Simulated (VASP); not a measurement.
A run of VASP 6.6.1:

INCAR

```
SYSTEM = Pb4Cl2O2F
  PREC = Accurate
  ENCUT = 520
  EDIFF = 1E-6
  ISMEAR = 0
  SIGMA = 0.1
  LREAL = .False.
  LASPH = .True.
  NELM = 80
  ALGO = Fast
  ISIF = 2
  LWAVE = .False.
  LCHARG = .False.
  GGA = PS
  NBANDS = 54
```

The input KPOINTS:

```
regular mesh
0
Gamma
  3 3 3
  0 0 0
```

File POSCAR:

```
Pb4Cl2O2F
1.0
   -5.7242613200      0.0000000000      0.0000000000
    0.0000000000     -2.8621306600      6.2745769100
    0.0000000000      2.8621306600      6.2745769100
Pb O F Cl
4 2 1 2
Direct
    0.7751477006      0.8989270296      0.3943246297
    0.2254497005      0.3941066990      0.8995392498
    0.7744759982      0.5991077832      0.1051771532
    0.2249373199      0.1046320656      0.6001552155
    0.0001928633      0.2491790239      0.2497534212
   -0.0000083854      0.7492890163      0.7497648856
    0.4999846862      0.7499090611      0.7491383066
    0.7855200433      0.2495675881      0.7497205057
    0.2147643043      0.7493935945      0.2492742184
```

Potentials or basis: VASP PAW PBE potentials, release 64 (Pb_d, O, F, Cl).

Command:

```sh
$ cat potpaw_PBE.64/Pb_d/POTCAR potpaw_PBE.64/O/POTCAR potpaw_PBE.64/F/POTCAR potpaw_PBE.64/Cl/POTCAR > POTCAR
$ mpirun -np 1 vasp_std > vasp.out
```

Hardware: 1 thread of AMD EPYC 9R45 (Zen 5), with other jobs on the host.

Question: How long does it take, and how much memory?

Answer: It took 2.7 min on 1 thread of AMD EPYC 9R45 (Zen 5), with other jobs on the host, peak memory 0.4 GiB. Counts: scf iterations 16, k points 14.
